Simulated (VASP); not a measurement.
# GW-BSE spectrum of GaSe, part 3 of 4

What does the electron-hole attraction do to the spectrum of GaSe? The cell has space group P6_3/mmc. The start is a cell from a database of measured crystal structures.

VASP 6.6.1, plane waves and PAW; the level of theory is named at each step.

So far. Step 3 (Ground state): The cell has a gap of 0.758 eV on mesh and path. Spin-orbit coupling is left out, which can shift or reorder these edges. Step 4 (Empty bands): WAVECAR now holds 440 bands for 76 electrons. Its independent-particle dielectric tensor has xx, yy, zz = 10.3, 10.3, 16.7 on this mesh, which isn't tested for convergence in mesh or bands and lacks local fields.

The database entry behind the starting cell differs from later determinations by our own check (a about 0.4 % short), so it need not match the best structure at ambient conditions.

### Step 5. G0W0

This step: G0W0 on LDA; plane waves and PAW (Se_GW, Ga_d_GW) (VASP 6.6.1).

One pass of GW corrects the levels to first order, with G and W from the starting orbitals. LWAVE keeps the quasiparticle levels in WAVECAR, and the W files hold the screened interaction for the next step.

File INCAR:

```
SYSTEM = GaSe
PREC = Accurate
ENCUT = 430
ISMEAR = 0
SIGMA = 0.01
LREAL = .FALSE.
GGA = CA
NBANDS = 440
ALGO = EVGW0
NELMGW = 1
ENCUTGW = 100
NOMEGA = 48
PRECFOCK = Fast
NBANDSGW = 48
LWAVE = .TRUE.
LCHARG = .FALSE.
```

File POSCAR:

```
GaSe
1.0
    3.7420000000      0.0000000000      0.0000000000
   -1.8710000000      3.2406670610      0.0000000000
    0.0000000000      0.0000000000     15.9190000000
Se Ga
4 4
Direct
    0.3333333333      0.6666666667      0.6016536706
    0.6666666667      0.3333333333      0.1016536706
    0.3333333333      0.6666666667      0.8983463294
    0.6666666667      0.3333333333      0.3983463294
    0.3333333333      0.6666666667      0.1742655395
    0.6666666667      0.3333333333      0.6742655395
    0.3333333333      0.6666666667      0.3257344605
    0.6666666667      0.3333333333      0.8257344605
```

File KPOINTS:

```
Automatic mesh
0
Gamma
6 6 1
0 0 0
```

The projector-augmented-wave data sets are Se_GW and Ga_d_GW (LDA family, release 64).

Command:

```
$ mpirun -np 8 vasp_std
```

The log of the run:

```text
[banner, memory and clock lines left out]
running    8 mpi-ranks, on    1 nodes
 distrk:  each k-point on    8 cores,    1 groups
 distr:  one band on    1 cores,    8 groups

 POSCAR found type information on POSCAR SeGa
 POSCAR found :  2 types and       8 ions
 [... a notice as in an earlier step ...]

|                                                                             |
|           W    W    AA    RRRRR   N    N  II  N    N   GGGG   !!!           |
|           W    W   A  A   R    R  NN   N  II  NN   N  G    G  !!!           |
|           W    W  A    A  R    R  N N  N  II  N N  N  G       !!!           |
|           W WW W  AAAAAA  RRRRR   N  N N  II  N  N N  G  GGG   !            |
|           WW  WW  A    A  R   R   N   NN  II  N   NN  G    G                |
|           W    W  A    A  R    R  N    N  II  N    N   GGGG   !!!           |
|                                                                             |
|     The default for ENCUTGWSOFT is different in this version of VASP.       |
|     please manually set ENCUTGWSOFT =100 in the INCAR file.                 |
|                                                                             |

 LDA part: xc-table for (Slater(with rela. corr.)+CA(PZ))
 , standard interpolation
 found WAVECAR, reading the header
 POSCAR, INCAR and KPOINTS ok, starting setup
 FFT: planning ... GRIDC
 FFT: planning ... GRID_SOFT
 FFT: planning ... GRID
 reading WAVECAR
 the WAVECAR file was read successfully
 initial charge from wavefunction
 available memory per node:     89.11 GB, setting MAXMEM to     91243

 The Fermi energy was updated, please check that it is located mid-gap
 values below the HOMO (VB) or above the LUMO (CB) will cause erroneous energies
 E-fermi :   3.7663

 calculate exact exchange contribution
 the WAVEDER file was read successfully
energies w=
    0.000    0.000    0.331    0.000    0.660    0.000    0.986    0.000
    1.309    0.000    1.627    0.000    1.940    0.000    2.247    0.000
    2.548    0.000    2.843    0.000    3.134    0.000    3.419    0.000
    3.701    0.000    3.979    0.000    4.255    0.000    4.529    0.000
    4.804    0.000    5.079    0.000    5.356    0.000    5.637    0.000
    5.923    0.000    6.216    0.000    6.517    0.000    6.828    0.000
    7.152    0.000    7.492    0.000    7.850    0.000    8.230    0.000
    8.637    0.000    9.076    0.000    9.553    0.000   10.076    0.000
   10.655    0.000   11.302    0.000   12.034    0.000   12.873    0.000
   13.845    0.000   14.991    0.000   16.367    0.000   18.050    0.000
   20.161    0.000   22.889    0.000   26.551    0.000   31.721    0.000
   39.553    0.000   52.775    0.000   79.744    0.000  164.461    0.000
 responsefunction array rank=     456
 LDA part: xc-table for (Slater(with rela. corr.)+CA(PZ))
 , standard interpolation

 min. memory requirement per mpi rank    461.9 MB, per node   3695.2 MB

 allocating   6 responsefunctions rank=   456
 shmem allocating  48 responsefunctions rank=   456
 response function shared by NCSHMEM nodes    1
 Doing            6  frequencies on each core in blocks of           48
NQ=   1    0.0000    0.0000    0.0000,
|.........|.........|.........|.........|.........|.........|.........|.........
 performed       1395000 updates of chi_q(r,r)
 total number of BLAS operations       1706.83 Gflops
NQ=   2    0.1667    0.0000    0.0000,
|.........|.........|.........|.........|.........|.........|.........|.........
 performed       3762000 updates of chi_q(r,r)
 total number of BLAS operations       5095.13 Gflops
NQ=   3    0.3333    0.0000    0.0000,
|.........|.........|.........|.........|.........|.........|.........|.........
 performed       6129000 updates of chi_q(r,r)
 total number of BLAS operations       8811.41 Gflops
NQ=   4    0.5000    0.0000    0.0000,
|.........|.........|.........|.........|.........|.........|.........|.........
 performed       7946000 updates of chi_q(r,r)
 total number of BLAS operations      11756.50 Gflops
NQ=   5    0.1667    0.1667    0.0000,
|.........|.........|.........|.........|.........|.........|.........|.........
 performed      10313000 updates of chi_q(r,r)
 total number of BLAS operations      15372.80 Gflops
NQ=   6    0.3333    0.1667    0.0000,
|.........|.........|.........|.........|.........|.........|.........|.........
 performed      12933000 updates of chi_q(r,r)
 total number of BLAS operations      19431.44 Gflops
NQ=   7    0.3333    0.3333    0.0000,
|.........|.........|.........|.........|.........|.........|.........|.........
 performed      14539000 updates of chi_q(r,r)
 total number of BLAS operations      21931.31 Gflops
 resolving degeneracies of screened two electron integrals

 calculate QP shifts <psi_nk| G(iteration)W_0 |psi_nk>: iteration 1
 writing wavefunctions
 entering main loop
```

Wall time 9.9 min (8 MPI ranks of Intel Xeon Platinum 8375C at 2.90GHz (Ice Lake), shared host); peak memory 4.2 GiB; 79 min of CPU time.

OUTCAR, selected parts (step 5):

```text
   k-points           NKPTS =      7   k-points in BZ     NKDIM =     36   number of bands    NBANDS=    440

   NELECT =      76.0000    total number of electrons

 E-fermi :   3.7663

 QP shifts <psi_nk| G(iteration)W_0 |psi_nk>: iteration 1
 for sc-GW calculations column KS-energies equals QP-energies in previous step
 and V_xc(KS)=  KS-energies - (<T + V_ion + V_H > + <T+V_H+V_ion>^1  + <V_x>^1)
 k-point   1 :       0.0000    0.0000    0.0000
  band No.  KS-energies  QP-energies   sigma(KS)   V_xc(KS)     V^pw_x(r,r')   Z            occupation Imag(sigma)
    ...
     35       2.0082       1.6799     -13.2439     -12.8047     -14.8639       0.7473       2.0000       0.1068
     36       2.1361       1.8212     -13.3169     -12.8964     -14.8816       0.7487       2.0000       0.1041
     37       2.1361       1.8212     -13.3169     -12.8964     -14.8816       0.7487       2.0000       0.1041
     38       3.3872       3.0883     -12.7598     -12.3626     -13.9397       0.7527       2.0000       0.0928
     39       4.1454       4.9717     -10.3693     -11.4320      -6.9680       0.7776       0.0000      -0.0322
     40       5.1167       5.8689     -10.8275     -11.8056      -7.3045       0.7691       0.0000      -0.0346
     41       5.3659       6.0672      -9.9808     -10.8830      -6.1571       0.7772       0.0000      -0.0476
     42       5.5101       6.2188     -10.1353     -11.0482      -6.3333       0.7763       0.0000      -0.0451
    ...

 k-point   2 :       0.1667    0.0000    0.0000
  band No.  KS-energies  QP-energies   sigma(KS)   V_xc(KS)     V^pw_x(r,r')   Z            occupation Imag(sigma)
    ...
     35       1.6043       1.2480     -13.0561     -12.5773     -14.7645       0.7441       2.0000       0.1094
     36       1.7703       1.4282     -13.1682     -12.7097     -14.8174       0.7461       2.0000       0.1069
     37       2.1474       1.7621     -11.9387     -11.4253     -13.3136       0.7504       2.0000       0.0936
     38       3.0780       2.7635     -12.6448     -12.2274     -13.8749       0.7535       2.0000       0.0938
     39       5.5229       6.3288     -10.8791     -11.9347      -7.2762       0.7634       0.0000      -0.0355
     40       5.6791       6.2320      -9.5183     -10.2327      -5.6742       0.7740       0.0000      -0.0545
     41       5.8595       6.6533     -10.9733     -12.0195      -7.2463       0.7588       0.0000      -0.0401
     42       6.0119       6.6017      -9.7811     -10.5485      -5.8381       0.7686       0.0000      -0.0566
    ...

[... 8 parts as in an earlier step ...]

[... 6 further parts left out ...]
```

This step gave:

```
quasiparticle gap on the mesh                 : 1.801 eV
smallest direct quasiparticle gap on the mesh : 1.883 eV
gap of the starting orbitals on the mesh      : 0.7582 eV
```

GW takes the gap from 0.758 to 1.801 eV. The band edges change places after GW: the least gap now runs from band 38 at Γ to band 40 at (0.5, 0, 0), while the states that bound the starting gap (band 38 at Γ, band 39 at Γ) lie 1.883 eV apart. Spin-orbit coupling is left out. The value holds for 440 bands, ENCUTGW = 100 eV and this mesh, and isn't shown to be converged in them.

### Step 6. BSE, Tamm-Dancoff

This step: BSE on G0W0 on LDA; plane waves and PAW (Se_GW, Ga_d_GW) (VASP 6.6.1).

The Bethe-Salpeter equation adds the screened attraction of electron and hole to the quasiparticle pairs; ANTIRES = 0 leaves out the coupling to antiresonant pairs.

File INCAR:

```
SYSTEM = GaSe
PREC = Accurate
ENCUT = 430
ISMEAR = 0
SIGMA = 0.01
LREAL = .FALSE.
GGA = CA
NBANDS = 440
ALGO = BSE
NBANDSO = 5
NBANDSV = 4
OMEGAMAX = 25
NEDOS = 1000
CSHIFT = 0.1
PRECFOCK = Fast
LWAVE = .FALSE.
LCHARG = .FALSE.
ENCUTGW = 100
ANTIRES = 0
```

POSCAR is that of step 5.

KPOINTS is that of step 5.

Command:

```
$ mpirun -np 8 vasp_std
```

The log of the run:

```text
[banner, memory and clock lines left out]
running    8 mpi-ranks, on    1 nodes
 distrk:  each k-point on    8 cores,    1 groups
 distr:  one band on    1 cores,    8 groups

 POSCAR found type information on POSCAR SeGa
 POSCAR found :  2 types and       8 ions
|                                                                             |
|           W    W    AA    RRRRR   N    N  II  N    N   GGGG   !!!           |
|           W    W   A  A   R    R  NN   N  II  NN   N  G    G  !!!           |
|           W    W  A    A  R    R  N N  N  II  N N  N  G       !!!           |
|           W WW W  AAAAAA  RRRRR   N  N N  II  N  N N  G  GGG   !            |
|           WW  WW  A    A  R   R   N   NN  II  N   NN  G    G                |
|           W    W  A    A  R    R  N    N  II  N    N   GGGG   !!!           |
|                                                                             |
|     For optimal performance we recommend to set                             |
|       NCORE = 2 up to number-of-cores-per-socket                            |
|     NCORE specifies how many cores store one orbital (NPAR=cpu/NCORE).      |
|     This setting can greatly improve the performance of VASP for DFT.       |
|     The default, NCORE=1 might be grossly inefficient on modern             |
|     multi-core architectures or massively parallel machines. Do your        |
|     Unfortunately you need to use the default for GW and RPA                |
|     calculations (for HF NCORE is supported but not extensively tested      |
|     yet).                                                                   |
|                                                                             |

|                                                                             |
|           W    W    AA    RRRRR   N    N  II  N    N   GGGG   !!!           |
|           W    W   A  A   R    R  NN   N  II  NN   N  G    G  !!!           |
|           W    W  A    A  R    R  N N  N  II  N N  N  G       !!!           |
|           W WW W  AAAAAA  RRRRR   N  N N  II  N  N N  G  GGG   !            |
|           WW  WW  A    A  R   R   N   NN  II  N   NN  G    G                |
|           W    W  A    A  R    R  N    N  II  N    N   GGGG   !!!           |
|                                                                             |
|     The default for ENCUTGWSOFT is different in this version of VASP.       |
|     please manually set ENCUTGWSOFT =100 in the INCAR file.                 |
|                                                                             |

 LDA part: xc-table for (Slater(with rela. corr.)+CA(PZ))
 , standard interpolation
 found WAVECAR, reading the header
 POSCAR, INCAR and KPOINTS ok, starting setup
 FFT: planning ... GRIDC
 FFT: planning ... GRID_SOFT
 FFT: planning ... GRID
 reading WAVECAR
 the WAVECAR file was read successfully
 initial charge from wavefunction
 available memory per node:     89.41 GB, setting MAXMEM to     91554

 The Fermi energy was updated, please check that it is located mid-gap
 values below the HOMO (VB) or above the LUMO (CB) will cause erroneous energies
 E-fermi :   3.9889

 the WAVEDER file was read successfully
 responsefunction array rank=     456

 min. memory requirement per mpi rank    230.5 MB, per node   1844.0 MB

 Doing            0  frequencies on each core in blocks of            0
 Found all WFULLXXXX.tmp files
 reading now WFULL0001.tmp
 reading now WFULL0002.tmp
 reading now WFULL0003.tmp
 reading now WFULL0004.tmp
 reading now WFULL0005.tmp
 reading now WFULL0006.tmp
 reading now WFULL0007.tmp
 parallelization over k-points
 Using distributed matrix
 Using distributed eigensolver
 allocating two-electron 4 orbital integral table    5    4    5    4
 BSE setting up matrix
 available memory per node:     89.17 GB, setting MAXMEM to     91313
 Calculate matrix elements of the BSE Hamiltonian:
 Workload is divided into blocks of two-electron 4 orbital integrals computed in
  parallel.
 Each block/integral has dimensions  of (   5,   4,   5,   4) orbitals
 Total number of blocks/integrals:                  666
 Number of spins:                                     1
 Number of kpoints:                                  36
 Spin channel:                                        1
  Number of blocks of unoccupied bands:               1
  Number of blocks of occupied bands:                 1
 Number of rows/columns of blocks:                   36

                                                        Time (sec)
               Integrals                 Ranks       Real         CPU
  [         1 -        288/       666]     8         1.74        0.00
  [       289 -        576/       666]     8         3.39        0.00
  [       577 -        648/       666]     6         3.95        0.00
  [       649 -        666/       666]     6         4.20        0.00

 BSE redistributing all elements
 BSE diagonalizing matrix PDSYEVX_ZHEEVX_DESC
 BSE calculating oscillator strength
```

Run time: 8.4 s. Hardware: 8 MPI ranks; peak memory 3.4 GiB; 60 s of CPU time.

From OUTCAR (step 6):

```text
   NELECT =      76.0000    total number of electrons

 E-fermi :   3.9889

[... 9 parts as in an earlier step ...]

[... 1 further part left out ...]
```

This step gave:

```
lowest excitation : 1.697 eV
```

The imaginary dielectric function has structure finer than the step of the table below, so its rows give means over 0.5 eV, whole bins alone (the curve runs from 0 to 25 eV). Peaks (eV: height): xx 2.93: 10.9, 4.68: 18.6, 5.13: 15.6, 5.76: 5.11; yy 2.93: 10.9, 4.68: 18.8, 5.13: 15.9, 5.81: 5.01; zz 1.68: 26.7, 3.38: 6.06, 4.05: 9.55, 4.63: 10.6, 6.63: 16.4, 7.18: 16.7.

From 5 filled and 4 empty bands alone, without any pair above OMEGAMAX = 25 eV, so strength is missing wherever others contribute; lines are broadened by CSHIFT, which also makes the tail under the first line. The imaginary dielectric function by photon energy; means over each step:

```csv
photon energy (eV),xx,yy,zz
0.5,0.0250,0.0251,0.159
1.0,0.0567,0.0570,0.638
1.5,0.109,0.109,10.0
2.0,0.230,0.231,5.25
2.5,0.933,0.935,0.669
3.0,6.48,6.49,1.09
3.5,2.47,2.48,4.21
4.0,6.27,6.31,7.41
4.5,12.5,12.6,6.56
5.0,13.9,14.1,8.13
5.5,3.71,3.70,4.91
6.0,2.51,2.50,1.87
6.5,1.03,1.03,7.66
7.0,0.343,0.344,9.03
7.5,0.123,0.124,2.67
8.0,0.0779,0.0784,0.402
8.5,0.0550,0.0554,0.182
9.0,0.0411,0.0414,0.109
9.5,0.0319,0.0321,0.0733
10.0,0.0254,0.0256,0.0532
10.5,0.0206,0.0208,0.0405
11.0,0.0171,0.0172,0.0319
11.5,0.0143,0.0145,0.0258
12.0,0.0122,0.0123,0.0212
12.5,0.0105,0.0105,0.0178
13.0,0.00904,0.00912,0.0151
13.5,0.00790,0.00796,0.0130
14.0,0.00694,0.00698,0.0112
14.5,0.00613,0.00616,0.00980
15.0,0.00544,0.00549,0.00862
15.5,0.00485,0.00491,0.00763
16.0,0.00436,0.00439,0.00680
16.5,0.00395,0.00397,0.00608
17.0,0.00356,0.00358,0.00547
17.5,0.00323,0.00327,0.00493
18.0,0.00295,0.00297,0.00446
18.5,0.00269,0.00270,0.00405
19.0,0.00246,0.00249,0.00370
19.5,0.00226,0.00228,0.00339
20.0,0.00209,0.00210,0.00312
20.5,0.00192,0.00194,0.00286
21.0,0.00178,0.00179,0.00265
```

(Continued in part 4 of 4.)

[Lines on the potential files, build, host, timing and source positions are cut from VASP's logs without a mark.]

[Logs are printed without paths, hosts, clocks, repeated set-up lines and the standing remarks that a program may print on its own settings, such as how far it seeks lower states.]

[Hosts, paths, dates, database ids (printed as entryN), source tags and the programs' standing remarks are cut or masked in the printed files.]

[Pressures printed for these runs are not shown converged in the cutoff: they can be off by several GPa and have the wrong sign.]

[In band tables of VASP the shares of atoms and orbitals are scaled to a sum of 1 inside the atoms' spheres.]
